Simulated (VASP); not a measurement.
# SbAs: how cutoff and mesh change the relaxed cell

How far does the relaxed cell of SbAs depend on cutoff and k mesh? The starting structure is a computed structure from the Materials Project. The first relaxation on each setting starts from this cell expanded by 3 % in volume.

Calculated with VASP 6.6.1; Kohn-Sham DFT with plane waves and PAW; PBEsol.

## (1) Starting point

Symmetry: R3m, No. 160, trigonal system. Conventional cell: a = 4.065 Å, b = 4.065 Å, c = 11.150 Å, α = 90.00°, β = 90.00°, γ = 120.00°. Nearest to Sb lie 6 As at 2.73 to 3.30 Å. Nearest to As lie 6 Sb at 2.73 to 3.30 Å. Farther neighbours are not listed.

Coordinates:

```xyz
2
Lattice="2.0327 1.1736 3.7166 -2.0327 1.1736 3.7166 0.0000 -2.3472 3.7166" Properties=species:S:1:pos:R:3 pbc="T T T"
Sb    0.0000    0.0000    8.5954
As    0.0000    0.0000    2.5544
```

## (2) Reference relaxation

This run starts from the cell of an earlier relaxation, which isn't shown; the restart sets up the plane waves anew.

Contents of INCAR:

```
SYSTEM = SbAs
PREC = Accurate
ENCUT = 450
EDIFF = 1E-06
NELM = 100
ISMEAR = 1
SIGMA = 0.15
LREAL = .FALSE.
ALGO = Normal
GGA = PS
NBANDS = 11
LORBIT = 11
LWAVE = .FALSE.
LCHARG = .FALSE.
KPAR = 4
IBRION = 2
NSW = 50
ISIF = 3
EDIFFG = -0.004
```

Contents of POSCAR:

```
SbAs
1.0
    2.0305588057      1.1723436731      3.5002471791
   -2.0305588057      1.1723436731      3.5002471791
    0.0000000000     -2.3446873460      3.5002471791
Sb As
1 1
Direct
    0.7656552609      0.7656552609      0.7656552609
    0.2343467391      0.2343467391      0.2343467391
```

Contents of KPOINTS:

```
Automatic mesh
0
Gamma
14 14 14
0 0 0
```

PAW data sets: Sb and As (PBE family, release 64).

Run with:

```bash
> mpirun -np 4 vasp_std
```

What it wrote:

```text
[banner, memory and clock lines left out]
running    4 mpi-ranks, on    1 nodes
 distrk:  each k-point on    1 cores,    4 groups
 distr:  one band on    1 cores,    1 groups

 POSCAR found type information on POSCAR SbAs
 POSCAR found :  2 types and       2 ions
|                                                                             |
|               ----> ADVICE to this user running VASP <----                  |
|                                                                             |
|     You enforced a specific xc type in the INCAR file but a different       |
|     [... a line on the potential file left out ...]
|     I HOPE YOU KNOW WHAT YOU ARE DOING!                                     |
|                                                                             |

 LDA part: xc-table for (Slater+PW92), standard interpolation
 POSCAR, INCAR and KPOINTS ok, starting setup
 FFT: planning ... GRIDC
 FFT: planning ... GRID_SOFT
 FFT: planning ... GRID
 WAVECAR not read
 entering main loop
       N       E                     dE             d eps       ncg     rms          rms(c)
DAV:   1     0.299397302151E+02    0.29940E+02   -0.35662E+03  6336   0.655E+02
DAV:   2    -0.796978291027E+01   -0.37910E+02   -0.36568E+02  8666   0.110E+02
DAV:   3    -0.974816848529E+01   -0.17784E+01   -0.17648E+01  7604   0.267E+01
DAV:   4    -0.976213534809E+01   -0.13967E-01   -0.13963E-01  7255   0.275E+00
DAV:   5    -0.976225321919E+01   -0.11787E-03   -0.11787E-03  7395   0.278E-01    0.310E+00
DAV:   6    -0.969657256340E+01    0.65681E-01   -0.22572E-01  6699   0.164E+00    0.188E+00
DAV:   7    -0.969098164048E+01    0.55909E-02   -0.28739E-02  7440   0.843E-01    0.664E-01
DAV:   8    -0.968957874114E+01    0.14029E-02   -0.34612E-03  6777   0.283E-01    0.814E-02
DAV:   9    -0.968955832006E+01    0.20421E-04   -0.52294E-04  6981   0.121E-01    0.455E-02
DAV:  10    -0.968955902140E+01   -0.70134E-06   -0.25990E-05  7500   0.329E-02    0.214E-02
DAV:  11    -0.968955836868E+01    0.65272E-06   -0.14322E-05  6900   0.156E-02    0.363E-03
DAV:  12    -0.968955816759E+01    0.20109E-06   -0.10326E-06  3714   0.632E-03
   1 F= -.96895582E+01 E0= -.96897661E+01  d E =-.968956E+01
 curvature:   0.00 expect dE= 0.000E+00 dE for cont linesearch  0.000E+00
 trial: gam= 0.00000 g(F)=  0.123E-05 g(S)=  0.356E-06 ort = 0.000E+00 (trialstep = 0.100E+01)
 search vector abs. value=  0.158E-05
 reached required accuracy - stopping structural energy minimisation
```

Wall time 26 s (4 MPI ranks of AMD EPYC 7R43, shared host); peak memory 1 GiB.

Lines that name or quote the potential files are left out of all logs, and their timing lines are given in words.

Parts of OUTCAR (step 2):

```text
ion  position               nearest neighbor table
   1  0.766  0.766  0.766-   2 2.74   2 2.74   2 2.74   2 3.13   2 3.13   2 3.13
   2  0.234  0.234  0.234-   1 2.74   1 2.74   1 2.74   1 3.13   1 3.13   1 3.13

  LATTYP: Found a trigonal (rhomboedric) cell.
 ALAT       =     4.2129905134
 COS(alpha) =     0.5353989618

 Subroutine GETGRP returns: Found  6 space group operations
 (whereof  6 operations were pure point group operations)

The static configuration has the point symmetry C_3v.

 Found    288 irreducible k-points:

   k-points           NKPTS =    288   k-points in BZ     NKDIM =    288   number of bands    NBANDS=     11

   dimension x,y,z NGX =    30 NGY =   30 NGZ =   30
   dimension x,y,z NGXF=    60 NGYF=   60 NGZF=   60

   ENCUT  =  450.0 eV  33.07 Ry    5.75 a.u.   7.29  7.29  7.29*2*pi/ulx,y,z

   NELECT =      10.0000    total number of electrons

 k-points in reciprocal lattice and weights: Automatic mesh
   0.00000000  0.00000000  0.00000000       0.000
   0.07142857  0.00000000  0.00000000       0.002
   0.14285714 -0.00000000 -0.00000000       0.002
   0.21428571  0.00000000  0.00000000       0.002
   0.28571429  0.00000000 -0.00000000       0.002
   0.35714286  0.00000000 -0.00000000       0.002
   0.42857143  0.00000000  0.00000000       0.002
   0.50000000  0.00000000  0.00000000       0.001
   0.07142857  0.07142857  0.00000000       0.002
[...]
-0.42857143  0.50000000  0.42857143       0.002
   0.50000000  0.50000000  0.50000000       0.000

 average (electrostatic) potential at core
       1 -86.2652       2 -48.1534

 E-fermi :   6.6554

 k-point     1 :       0.0000    0.0000    0.0000
  band No.  band energies     occupation
      1      -7.2003      2.00000
      2       1.5552      2.00000
      3       4.5536      2.00000
      4       4.7562      2.00000
      5       4.7562      2.00000
      6       9.1769     -0.00000
      7       9.8600      0.00000
      8       9.8600      0.00000
      9      12.2898      0.00000
     10      12.2898      0.00000
    ...

 k-point     2 :       0.0714    0.0000    0.0000
  band No.  band energies     occupation
      1      -7.1391      2.00000
      2       1.2697      2.00000
      3       4.5757      2.00000
      4       4.7424      2.00000
      5       4.8734      2.00000
      6       9.1315     -0.00000
      7       9.6746      0.00000
      8       9.6920      0.00000
      9      12.0001      0.00000
     10      12.2885      0.00000
    ...

 k-point     3 :       0.1429   -0.0000   -0.0000
  band No.  band energies     occupation
      1      -6.9565      2.00000
      2       0.5676      2.00000
      3       4.5806      2.00000
      4       4.7082      2.00000
      5       5.1572      2.00000
      6       8.9017     -0.00000
      7       9.2146     -0.00000
      8       9.2415     -0.00000
      9      11.7148      0.00000
     10      12.2990      0.00000
    ...

  Total       -0.0026058     -0.0026058      0.0010841     -0.0000000      0.0000000      0.0000000
  in kB       -0.0835091     -0.0835091      0.0347420     -0.0000000      0.0000000      0.0000000
  external PRESSURE =      -0.0440920 kB  Pullay stress =       0.0000000 kB

  energy-cutoff  :      450.00
  volume of cell :       49.99
      direct lattice vectors                 reciprocal lattice vectors
     2.030558806  1.172343673  3.500247179     0.246237636  0.142165365  0.095231370
    -2.030558806  1.172343673  3.500247179    -0.246237636  0.142165365  0.095231370
     0.000000000 -2.344687346  3.500247179     0.000000000 -0.284330731  0.095231370

 POSITION                                       TOTAL-FORCE (eV/Angst)
 -----------------------------------------------------------------------------------
      0.00000      0.00000      8.03995         0.000000      0.000000      0.003568
      0.00000      0.00000      2.46081         0.000000     -0.000000     -0.003568
 -----------------------------------------------------------------------------------
    total drift:                                0.000000     -0.000000     -0.000072

  FREE ENERGIE OF THE ION-ELECTRON SYSTEM (eV)
  ---------------------------------------------------
  free  energy   TOTEN  =        -9.6895581676 eV

  energy  without entropy=       -9.6901819954  energy(sigma->0) =       -9.68976611

 reached required accuracy - stopping structural energy minimisation

 total charge
# of ion       s       p       d       tot
------------------------------------------
    1        1.230   1.095   0.046   2.371
    2        1.292   1.382   0.038   2.713
--------------------------------------------------
tot          2.522   2.477   0.084   5.084

[... 3 further parts left out ...]
```

CONTCAR:

```
SbAs
   1.00000000000000
     2.0305588057000001    1.1723436731000001    3.5002471791000001
    -2.0305588057000001    1.1723436731000001    3.5002471791000001
     0.0000000000000000   -2.3446873460000002    3.5002471791000001
  Sb              As
     1     1
Direct
     0.7656552608999974    0.7656552608999974    0.7656552608999974
     0.2343467390999976    0.2343467390999976    0.2343467390999976
```

The PAW data sets were made with PBE, which is usual practice but a small mismatch for other functionals. The run keeps the 6 symmetry operations of its start, so it cannot find a distortion of lower symmetry.

The reference relaxation ends at 24.997 Å³ an atom.

## (3) Relaxation with a cutoff of 210 eV

Against step 2 the input has ENCUT = 210. This run starts from the cell of an earlier relaxation, which isn't shown; the restart sets up the plane waves anew.

INCAR, as its differences from that of step 2:

```diff
@@ -2,3 +2,3 @@
 PREC = Accurate
-ENCUT = 450
+ENCUT = 210
 EDIFF = 1E-06
```

Contents of POSCAR:

```
SbAs
1.0
    2.0293749144      1.1716601532      3.4978684150
   -2.0293749144      1.1716601532      3.4978684150
    0.0000000000     -2.3433203062      3.4978684150
Sb As
1 1
Direct
    0.7655909501      0.7655909501      0.7655909501
    0.2344110499      0.2344110499      0.2344110499
```

KPOINTS is that of step 2.

Run with:

```bash
> mpirun -np 4 vasp_std
```

What it wrote:

```text
[banner, memory and clock lines left out]
running    4 mpi-ranks, on    1 nodes
[...]
[... a notice as in an earlier step ...]

 LDA part: xc-table for (Slater+PW92), standard interpolation
 POSCAR, INCAR and KPOINTS ok, starting setup
[...]
entering main loop
       N       E                     dE             d eps       ncg     rms          rms(c)
DAV:   1     0.138988395365E+02    0.13899E+02   -0.23140E+03  6336   0.352E+02
DAV:   2    -0.892622935686E+01   -0.22825E+02   -0.22066E+02  8674   0.825E+01
DAV:   3    -0.975433791506E+01   -0.82811E+00   -0.81989E+00  7484   0.168E+01
DAV:   4    -0.975842487957E+01   -0.40870E-02   -0.40864E-02  7149   0.138E+00
[...]
DAV:  10    -0.968649522679E+01   -0.34624E-06   -0.23053E-05  7470   0.298E-02    0.226E-02
DAV:  11    -0.968649459719E+01    0.62959E-06   -0.14184E-05  6909   0.152E-02    0.384E-03
DAV:  12    -0.968649435707E+01    0.24012E-06   -0.10218E-06  3651   0.600E-03
   1 F= -.96864944E+01 E0= -.96867062E+01  d E =-.968649E+01
[... from here on, the cycles between the ionic steps are left out ...]
   2 F= -.96865044E+01 E0= -.96867167E+01  d E =-.100037E-04
   3 F= -.96865058E+01 E0= -.96867180E+01  d E =-.114164E-04
   4 F= -.96865057E+01 E0= -.96867179E+01  d E =-.113777E-04
   5 F= -.96865102E+01 E0= -.96867220E+01  d E =-.447027E-05
   6 F= -.96865147E+01 E0= -.96867255E+01  d E =-.893592E-05
[...]
reached required accuracy - stopping structural energy minimisation
```

Elapsed: 22 s, on 4 MPI ranks; peak memory 0.51 GiB.

From OUTCAR (step 3):

```text
  Total       -0.0015302     -0.0015302     -0.0000079     -0.0000000     -0.0000000      0.0000000
  in kB       -0.0492022     -0.0492022     -0.0002545     -0.0000000     -0.0000000      0.0000000
  external PRESSURE =      -0.0328863 kB  Pullay stress =       0.0000000 kB

 POSITION                                       TOTAL-FORCE (eV/Angst)
 -----------------------------------------------------------------------------------
      0.00000      0.00000      8.02187         0.000000      0.000000      0.000402
      0.00000      0.00000      2.45764        -0.000000     -0.000000     -0.000402
 -----------------------------------------------------------------------------------
    total drift:                               -0.000000     -0.000000     -0.000124

  FREE ENERGIE OF THE ION-ELECTRON SYSTEM (eV)
  ---------------------------------------------------
  free  energy   TOTEN  =        -9.6865146707 eV

  energy  without entropy=       -9.6871472940  energy(sigma->0) =       -9.68672555

[... 2 parts as in an earlier step ...]

[... 2 further parts left out ...]
[key lines of the parts left out:]
E-fermi :   6.6947
```

With a cutoff of 210 eV the cell ends at 24.914 Å³ an atom, -0.33 % from the reference.

## (4) Relaxation with a 7×7×7 mesh

Against step 2 the input has a 7×7×7 mesh. This run starts from the cell of an earlier relaxation, which isn't shown; the restart sets up the plane waves anew.

INCAR, as its differences from that of step 3:

```diff
@@ -2,3 +2,3 @@
 PREC = Accurate
-ENCUT = 210
+ENCUT = 450
 EDIFF = 1E-06
```

Contents of POSCAR:

```
SbAs
1.0
    2.0341563318      1.1744207058      3.4923019733
   -2.0341563318      1.1744207058      3.4923019733
    0.0000000000     -2.3488414114      3.4923019733
Sb As
1 1
Direct
    0.7661121843      0.7661121843      0.7661121843
    0.2338898157      0.2338898157      0.2338898157
```

Contents of KPOINTS:

```
Automatic mesh
0
Gamma
7 7 7
0 0 0
```

Run with:

```bash
> mpirun -np 4 vasp_std
```

What it wrote:

```text
[... set-up lines as in an earlier step ...]
 entering main loop
       N       E                     dE             d eps       ncg     rms          rms(c)
DAV:   1     0.293442024385E+02    0.29344E+02   -0.35861E+03   968   0.655E+02
DAV:   2    -0.822263286151E+01   -0.37567E+02   -0.36184E+02  1359   0.111E+02
DAV:   3    -0.977695924772E+01   -0.15543E+01   -0.15485E+01  1182   0.252E+01
DAV:   4    -0.978778507342E+01   -0.10826E-01   -0.10825E-01  1070   0.256E+00
[...]
DAV:  10    -0.971773179210E+01   -0.57413E-06   -0.24709E-05  1115   0.322E-02    0.214E-02
DAV:  11    -0.971773081742E+01    0.97468E-06   -0.14796E-05  1061   0.157E-02    0.367E-03
DAV:  12    -0.971773067331E+01    0.14411E-06   -0.10808E-06   544   0.646E-03
   1 F= -.97177307E+01 E0= -.97179655E+01  d E =-.971773E+01
[...]
reached required accuracy - stopping structural energy minimisation
```

Run time: 6.4 s. Hardware: 4 MPI ranks; peak memory 0.57 GiB; 23 s of CPU time.

Parts of OUTCAR (step 4):

```text
  Total        0.0015470      0.0015470     -0.0033805      0.0000000     -0.0000000      0.0000000
  in kB        0.0495128      0.0495128     -0.1081980      0.0000000     -0.0000000      0.0000000
  external PRESSURE =      -0.0030575 kB  Pullay stress =       0.0000000 kB

 POSITION                                       TOTAL-FORCE (eV/Angst)
 -----------------------------------------------------------------------------------
      0.00000      0.00000      8.02649         0.000000     -0.000000     -0.002724
      0.00000      0.00000      2.45044         0.000000      0.000000      0.002724
 -----------------------------------------------------------------------------------
    total drift:                                0.000000     -0.000000     -0.000103

  FREE ENERGIE OF THE ION-ELECTRON SYSTEM (eV)
  ---------------------------------------------------
  free  energy   TOTEN  =        -9.7177306733 eV

  energy  without entropy=       -9.7184352790  energy(sigma->0) =       -9.71796554

[... 1 part as in an earlier step ...]

[... 3 further parts left out ...]
[key lines of the parts left out:]
E-fermi :   6.5079
```

With a 7×7×7 mesh the cell ends at 25.029 Å³ an atom, +0.13 % from the reference.

(Continued in part 2 of 2.)

[Lines on the potential files, build, host, timing and source positions are cut from VASP's logs without a mark.]

[Logs are printed without paths, hosts, clocks, repeated set-up lines and the standing remarks that a program may print on its own settings, such as how far it seeks lower states.]

[Hosts, paths, dates, database ids (printed as entryN), source tags and the programs' standing remarks are cut or masked in the printed files.]
